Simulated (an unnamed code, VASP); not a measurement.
# Mo3Os: VASP beside the unnamed code, part 2 of 2

One calculation is typed for both programs; each brings its own data sets. How far apart do they land? The cell is taken from a series of runs on this material, whose earlier steps may have relaxed, scaled, displaced or heated it; both programs get it as it stands.

VASP 6.6.1 and the unnamed code.

So far: Starting point; the unnamed code: relaxation of cell and atoms, r2SCAN.

## 3. VASP: relaxation of cell and atoms, r2SCAN

Level of this step: r2SCAN; plane waves and PAW (Mo_sv, Os) (VASP).

The same cell, functional, mesh and smearing now go to VASP, with its own data sets.

Lines of VASP's logs that name or quote its potential files are left out.

INCAR

```
SYSTEM = Mo3Os
PREC = Accurate
ENCUT = 660
EDIFF = 1E-07
NELM = 120
ISMEAR = -1
SIGMA = 0.05
LREAL = .FALSE.
ALGO = Normal
METAGGA = R2SCAN
LASPH = .TRUE.
NBANDS = 62
LORBIT = 11
LWAVE = .FALSE.
LCHARG = .FALSE.
ISIF = 3
IBRION = 2
NSW = 80
EDIFFG = -0.005
GGA_COMPAT = .FALSE.
NELMIN = 4
LMIXTAU = .TRUE.
KPAR = 2
```

POSCAR

```
Mo3Os
1.0
    4.9680000000      0.0000000000      0.0000000000
    0.0000000000      4.9680000000      0.0000000000
    0.0000000000      0.0000000000      4.9680000000
Mo Os
6 2
Direct
    0.2500000000      0.0000000000      0.5000000000
    0.5000000000      0.7500000000      0.0000000000
    0.7500000000      0.0000000000      0.5000000000
    0.5000000000      0.2500000000      0.0000000000
    0.0000000000      0.5000000000      0.7500000000
    0.0000000000      0.5000000000      0.2500000000
    0.0000000000      0.0000000000      0.0000000000
    0.5000000000      0.5000000000      0.5000000000
```

KPOINTS

```
Automatic mesh
0
Gamma
7 7 7
0 0 0
```

Potentials, in the order of the species: Mo_sv and Os (PBE family, release 64).

Command:

```bash
mpirun -np 2 vasp_std
```

Numbers of over 12 decimals in the logs are rounded to 6 here.

What it wrote:

```text
[banner, memory and clock lines left out]
running    2 mpi-ranks, on    1 nodes
 distrk:  each k-point on    1 cores,    2 groups
 distr:  one band on    1 cores,    1 groups

 POSCAR found type information on POSCAR MoOs
 POSCAR found :  2 types and       8 ions
|                                                                             |
|               ----> ADVICE to this user running VASP <----                  |
|                                                                             |
|     You enforced a specific xc type in the INCAR file but a different       |
|     [... a line on the potential file left out ...]
|     I HOPE YOU KNOW WHAT YOU ARE DOING!                                     |
|                                                                             |

 LDA part: xc-table for (None), standard interpolation
 POSCAR, INCAR and KPOINTS ok, starting setup
 FFT: planning ... GRIDC
 FFT: planning ... GRID_SOFT
 FFT: planning ... GRID
 WAVECAR not read
 entering main loop
       N       E                     dE             d eps       ncg     rms          rms(c)
DAV:   1     0.126477545974E+04    0.12648E+04   -0.69354E+04  2560   0.207E+03
DAV:   2    -0.223266290231E+03   -0.14880E+04   -0.14466E+04  2548   0.629E+02
DAV:   3    -0.300301073976E+03   -0.77035E+02   -0.72368E+02  3214   0.131E+02
DAV:   4    -0.303446536761E+03   -0.31455E+01   -0.30673E+01  3032   0.241E+01
DAV:   5    -0.303562548566E+03   -0.11601E+00   -0.11546E+00  3258   0.429E+00    0.505E+01
DAV:   6    -0.268419268299E+03    0.35143E+02   -0.22799E+01  2576   0.294E+01    0.104E+01
DAV:   7    -0.257055746252E+03    0.11364E+02   -0.86932E+00  2864   0.117E+01    0.512E+00
DAV:   8    -0.262441119010E+03   -0.53854E+01   -0.52163E+00  2844   0.970E+00    0.353E+00
DAV:   9    -0.260495995680E+03    0.19451E+01   -0.28344E+00  2986   0.832E+00    0.263E+00
DAV:  10    -0.262368504420E+03   -0.18725E+01   -0.24306E+00  2936   0.781E+00    0.134E+00
DAV:  11    -0.262441661892E+03   -0.73157E-01   -0.14551E-01  2764   0.227E+00    0.960E-01
DAV:  12    -0.262381734276E+03    0.59928E-01   -0.17851E-02  2742   0.851E-01    0.711E-01
DAV:  13    -0.262500225522E+03   -0.11849E+00   -0.87476E-02  2860   0.184E+00    0.207E-01
DAV:  14    -0.262497311178E+03    0.29143E-02   -0.38675E-03  2956   0.327E-01    0.173E-01
DAV:  15    -0.262485445265E+03    0.11866E-01   -0.39825E-03  2898   0.393E-01    0.894E-02
DAV:  16    -0.262502091668E+03   -0.16646E-01   -0.10745E-02  2666   0.666E-01    0.108E-01
DAV:  17    -0.262501998029E+03    0.93639E-04   -0.29747E-04  3144   0.967E-02    0.615E-02
DAV:  18    -0.262502184099E+03   -0.18607E-03   -0.36658E-05  3096   0.305E-02    0.310E-02
DAV:  19    -0.262502342550E+03   -0.15845E-03   -0.64486E-05  2690   0.494E-02    0.105E-02
DAV:  20    -0.262502344295E+03   -0.17454E-05   -0.41684E-06  2956   0.128E-02    0.923E-03
DAV:  21    -0.262502343944E+03    0.35157E-06   -0.93618E-07  2846   0.593E-03    0.684E-03
DAV:  22    -0.262502344073E+03   -0.12960E-06   -0.13409E-06  3034   0.561E-03    0.303E-03
DAV:  23    -0.262502344275E+03   -0.20200E-06   -0.24116E-07  2018   0.276E-03    0.190E-03
DAV:  24    -0.262502344332E+03   -0.56309E-07   -0.52786E-08  1574   0.128E-03
   1 F= -.26250234E+03 E0= -.26247270E+03  d E =-.262502E+03
 curvature:   0.00 expect dE= 0.000E+00 dE for cont linesearch  0.000E+00
 trial: gam= 0.00000 g(F)=  0.107E-50 g(S)=  0.147E-01 ort = 0.000E+00 (trialstep = 0.100E+01)
 search vector abs. value=  0.147E-01
 bond charge predicted
       N       E                     dE             d eps       ncg     rms          rms(c)
DAV:   1    -0.262759731182E+03   -0.25739E+00   -0.83401E+00  2480   0.182E+01    0.532E+00
DAV:   2    -0.262531655831E+03    0.22808E+00   -0.90512E-01  2584   0.547E+00    0.184E+00
DAV:   3    -0.262499682298E+03    0.31974E-01   -0.23748E-01  3428   0.237E+00    0.894E-01
DAV:   4    -0.262484985620E+03    0.14697E-01   -0.97214E-02  3270   0.156E+00    0.549E-01
DAV:   5    -0.262484406509E+03    0.57911E-03   -0.12732E-02  3236   0.574E-01    0.212E-01
DAV:   6    -0.262484664713E+03   -0.25820E-03   -0.59101E-03  3314   0.481E-01    0.516E-02
DAV:   7    -0.262485766130E+03   -0.11014E-02   -0.97180E-04  2858   0.212E-01    0.127E-02
DAV:   8    -0.262485827352E+03   -0.61222E-04   -0.93903E-05  3064   0.566E-02    0.112E-02
DAV:   9    -0.262485838050E+03   -0.10697E-04   -0.13258E-05  3006   0.232E-02    0.293E-03
DAV:  10    -0.262485838981E+03   -0.93098E-06   -0.12904E-06  2866   0.579E-03    0.192E-03
DAV:  11    -0.262485839517E+03   -0.53659E-06   -0.27449E-07  2036   0.318E-03    0.642E-04
DAV:  12    -0.262485839546E+03   -0.28413E-07   -0.37749E-08  1540   0.121E-03
   2 F= -.26248584E+03 E0= -.26245503E+03  d E =0.165048E-01
 trial-energy change:    0.016505  1 .order    0.016292   -0.014707    0.047291
 step:   0.2335(harm=  0.2372)  dis= 0.00000  next Energy=  -262.504059 (dE=-0.171E-02)
 bond charge predicted
       N       E                     dE             d eps       ncg     rms          rms(c)
DAV:   1    -0.262663674706E+03   -0.17784E+00   -0.48584E+00  2480   0.139E+01    0.438E+00
DAV:   2    -0.262528373194E+03    0.13530E+00   -0.49648E-01  2520   0.408E+00    0.137E+00
DAV:   3    -0.262510865628E+03    0.17508E-01   -0.12201E-01  3322   0.174E+00    0.652E-01
DAV:   4    -0.262503510367E+03    0.73553E-02   -0.51943E-02  3286   0.114E+00    0.483E-01
DAV:   5    -0.262503453573E+03    0.56794E-04   -0.67909E-03  3306   0.418E-01    0.187E-01
DAV:   6    -0.262503494541E+03   -0.40968E-04   -0.25701E-03  3326   0.321E-01    0.374E-02
DAV:   7    -0.262504031529E+03   -0.53699E-03   -0.43025E-04  2824   0.141E-01    0.553E-03
DAV:   8    -0.262504041448E+03   -0.99190E-05   -0.40515E-05  2918   0.398E-02    0.591E-03
DAV:   9    -0.262504049012E+03   -0.75646E-05   -0.54492E-06  2744   0.158E-02    0.251E-03
DAV:  10    -0.262504048505E+03    0.50710E-06   -0.48409E-07  2598   0.374E-03    0.105E-03
DAV:  11    -0.262504048349E+03    0.15663E-06   -0.24881E-07  1904   0.352E-03    0.583E-04
DAV:  12    -0.262504048525E+03   -0.17612E-06   -0.19984E-08  1546   0.942E-04    0.320E-04
DAV:  13    -0.262504048587E+03   -0.62237E-07   -0.93119E-09  1534   0.695E-04
   3 F= -.26250405E+03 E0= -.26247413E+03  d E =-.170426E-02
 curvature:  -0.12 expect dE=-0.182E-07 dE for cont linesearch -0.182E-07
 trial: gam=-0.00322 g(F)=  0.522E-50 g(S)=  0.154E-06 ort = 0.475E-04 (trialstep = 0.847E+00)
 search vector abs. value=  0.102E-09
 reached required accuracy - stopping structural energy minimisation
```

Hardware: 2 MPI ranks of AMD EPYC 7R43 (Zen 3), shared host.

Parts of OUTCAR (step 3):

```text
ion  position               nearest neighbor table
   1  0.250  0.000  0.500-   3 2.48   3 2.48   8 2.78   7 2.78   8 2.78   7 2.78   4 3.04   2 3.04
                             4 3.04   2 3.04   5 3.04   6 3.04   6 3.04   5 3.04
   2  0.500  0.750  0.000-   4 2.48   4 2.48   8 2.78   8 2.78   7 2.78   7 2.78   3 3.04   3 3.04
                             1 3.04   1 3.04   6 3.04   5 3.04   6 3.04   5 3.04
   3  0.750  0.000  0.500-   1 2.48   1 2.48   8 2.78   7 2.78   8 2.78   7 2.78   4 3.04   2 3.04
                             4 3.04   2 3.04   5 3.04   6 3.04   6 3.04   5 3.04
   4  0.500  0.250  0.000-   2 2.48   2 2.48   8 2.78   8 2.78   7 2.78   7 2.78   3 3.04   1 3.04
                             3 3.04   1 3.04   6 3.04   5 3.04   6 3.04   5 3.04
   5  0.000  0.500  0.750-   6 2.48   6 2.48   8 2.78   7 2.78   7 2.78   8 2.78   3 3.04   4 3.04
                             1 3.04   3 3.04   1 3.04   2 3.04   4 3.04   2 3.04
   6  0.000  0.500  0.250-   5 2.48   5 2.48   8 2.78   7 2.78   7 2.78   8 2.78   3 3.04   4 3.04
                             1 3.04   3 3.04   1 3.04   2 3.04   4 3.04   2 3.04
   7  0.000  0.000  0.000-   1 2.78   2 2.78   3 2.78   4 2.78   5 2.78   6 2.78   1 2.78   3 2.78
                             5 2.78   6 2.78   2 2.78   4 2.78
   8  0.500  0.500  0.500-   1 2.78   2 2.78   3 2.78   4 2.78   5 2.78   6 2.78   2 2.78   4 2.78
                             1 2.78   3 2.78   5 2.78   6 2.78

  LATTYP: Found a simple cubic cell.
 ALAT       =     4.9680000000

 Subroutine GETGRP returns: Found 48 space group operations
 (whereof 24 operations were pure point group operations)

The static configuration has the point symmetry T_h .
 The point group associated with its full space group is O_h .

 Found     20 irreducible k-points:

   k-points           NKPTS =     20   k-points in BZ     NKDIM =     20   number of bands    NBANDS=     62

   dimension x,y,z NGX =    42 NGY =   42 NGZ =   42
   dimension x,y,z NGXF=    84 NGYF=   84 NGZF=   84

   ENCUT  =  660.0 eV  48.51 Ry    6.96 a.u.  10.41 10.41 10.41*2*pi/ulx,y,z

   NELECT =     100.0000    total number of electrons

 k-points in reciprocal lattice and weights: Automatic mesh
   0.00000000  0.00000000  0.00000000       0.003
   0.14285714  0.00000000  0.00000000       0.017
   0.28571429  0.00000000  0.00000000       0.017
   0.42857143  0.00000000  0.00000000       0.017
   0.14285714  0.14285714  0.00000000       0.035
   0.28571429  0.14285714  0.00000000       0.070
   0.42857143  0.14285714  0.00000000       0.070
   0.28571429  0.28571429  0.00000000       0.035
   0.42857143  0.28571429  0.00000000       0.070
[...]
0.42857143  0.42857143  0.28571429       0.070
   0.42857143  0.42857143  0.42857143       0.023

 average (electrostatic) potential at core
       1 -75.4169       2 -75.4169       3 -75.4169       4 -75.4169       5 -75.4169
       6 -75.4169       7 -46.2502       8 -46.2502

 E-fermi :  11.5857

 k-point     1 :       0.0000    0.0000    0.0000
  band No.  band energies     occupation
    ...
     45       9.3585      2.00000
     46       9.3585      2.00000
     47       9.9930      2.00000
     48       9.9930      2.00000
     49       9.9930      2.00000
     50      12.0816      0.00010
     51      12.0816      0.00010
     52      12.1636      0.00002
     53      12.1636      0.00002
     54      12.1636      0.00002
    ...

 k-point     2 :       0.1429    0.0000    0.0000
  band No.  band energies     occupation
    ...
     46       9.7473      2.00000
     47       9.8456      2.00000
     48      10.3182      2.00000
     49      10.3182      2.00000
     50      11.4872      1.75526
     51      12.0932      0.00008
     52      12.0932      0.00008
     53      12.1162      0.00005
     54      12.1433      0.00003
     55      12.8500      0.00000
    ...

 k-point     3 :       0.2857    0.0000    0.0000
  band No.  band energies     occupation
    ...
     46       9.9550      2.00000
     47      10.4320      2.00000
     48      10.5250      2.00000
     49      10.5250      2.00000
     50      10.8558      2.00000
     51      11.8145      0.02035
     52      11.8145      0.02035
     53      12.0524      0.00018
     54      12.2596      0.00000
     55      13.1957      0.00000
    ...

  Total        0.0029150      0.0029150      0.0029150      0.0000000     -0.0000000      0.0000000
  in kB        0.0379447      0.0379447      0.0379447      0.0000000     -0.0000000      0.0000000
  external PRESSURE =       0.0379447 kB  Pullay stress =       0.0000000 kB

  energy-cutoff  :      660.00
  volume of cell :      123.08
      direct lattice vectors                 reciprocal lattice vectors
     4.974308232  0.000000000 -0.000000000     0.201032979  0.000000000 -0.000000000
    -0.000000000  4.974308232 -0.000000000     0.000000000  0.201032979  0.000000000
     0.000000000  0.000000000  4.974308232     0.000000000  0.000000000  0.201032979

 POSITION                                       TOTAL-FORCE (eV/Angst)
 -----------------------------------------------------------------------------------
      1.24358      0.00000      2.48715        -0.000000     -0.000000      0.000000
      2.48715      3.73073     -0.00000        -0.000000     -0.000000      0.000000
      3.73073      0.00000      2.48715         0.000000      0.000000     -0.000000
      2.48715      1.24358     -0.00000         0.000000      0.000000     -0.000000
      0.00000      2.48715      3.73073         0.000000     -0.000000     -0.000000
     -0.00000      2.48715      1.24358         0.000000      0.000000      0.000000
     -0.00000      0.00000     -0.00000         0.000000      0.000000      0.000000
      2.48715      2.48715      2.48715         0.000000      0.000000      0.000000
 -----------------------------------------------------------------------------------
    total drift:                                0.000000     -0.000000     -0.000000

  FREE ENERGIE OF THE ION-ELECTRON SYSTEM (eV)
  ---------------------------------------------------
  free  energy   TOTEN  =      -262.5040485871 eV

  energy  without entropy=     -262.4442187742  energy(sigma->0) =     -262.47413368

 reached required accuracy - stopping structural energy minimisation

 total charge
# of ion       s       p       d       tot
------------------------------------------
    1        2.367   6.213   3.889  12.469
    2        2.367   6.213   3.889  12.469
    3        2.367   6.213   3.889  12.469
    4        2.367   6.213   3.889  12.469
    5        2.367   6.213   3.889  12.469
    6        2.367   6.213   3.889  12.469
    7        0.703   0.744   5.989   7.437
    8        0.703   0.744   5.989   7.437
--------------------------------------------------
tot         15.608  38.769  35.312  89.689

[... 3 further parts left out ...]
```

CONTCAR:

```
Mo3Os
   1.00000000000000
     4.9743082316213343    0.0000000000000000   -0.0000000000000000
    -0.0000000000000000    4.9743082316213343   -0.0000000000000000
     0.0000000000000000    0.0000000000000000    4.9743082316213343
  Mo              Os
     6     2
Direct
     0.2500000000000000    0.0000000000000000    0.5000000000000000
     0.5000000000000000    0.7500000000000000    0.0000000000000000
     0.7500000000000000    0.0000000000000000    0.5000000000000000
     0.5000000000000000    0.2500000000000000    0.0000000000000000
     0.0000000000000000    0.5000000000000000    0.7500000000000000
     0.0000000000000000    0.5000000000000000    0.2500000000000000
     0.0000000000000000    0.0000000000000000    0.0000000000000000
     0.5000000000000000    0.5000000000000000    0.5000000000000000
```

The run keeps the 48 symmetry operations of its start, so it cannot find a distortion of lower symmetry.

## 4. Comparison

Known differences besides the potentials themselves: VASP keeps PBE cores, the unnamed code makes them for the functional; the data sets hold 116 valence electrons in the unnamed code (on its PAW soft_1 files) and 100 in VASP; the cutoff is 500 eV in the unnamed code and 660 eV in VASP; the unnamed code adds a Pulay correction to the stress that steers its cell, VASP none. Total energies have different zeros and are not compared.

Both answers:

```
                                         quantity  unnamed   VASP  difference
                                      volume (Å³)  122.69  123.08     -0.32 %
edge a after relaxation, in the typed setting (Å)   4.969   4.974     -0.11 %
```

## 5. Summary of results

| Quantity | Value |
| --- | --- |
| difference in volume (relaxation of cell and atoms, r2SCAN) | -0.32 % |

**Reading.** The difference in volume is -0.32 % (relaxation of cell and atoms, r2SCAN), within the 1.2 % picked in this series as the mark of a large difference, as far as the stopping tolerances let one tell. The data sets hold unlike numbers of valence electrons (116 in the unnamed code and 100 in VASP), so part of the differences may come from the potentials. 1 further pair of this series is not shown here. Such differences can come from data sets, numerical settings and the points named under the comparisons, not from the functional's error against experiment.

[Lines on the potential files, build, host, timing and source positions are cut from VASP's logs without a mark.]

[Logs are printed without paths, hosts, clocks, repeated set-up lines and the standing remarks that a program may print on its own settings, such as how far it seeks lower states.]

[Hosts, paths, dates, database ids (printed as entryN), source tags and the programs' standing remarks are cut or masked in the printed files.]

[VASP runs that did not converge can be left out without a line of their own.]
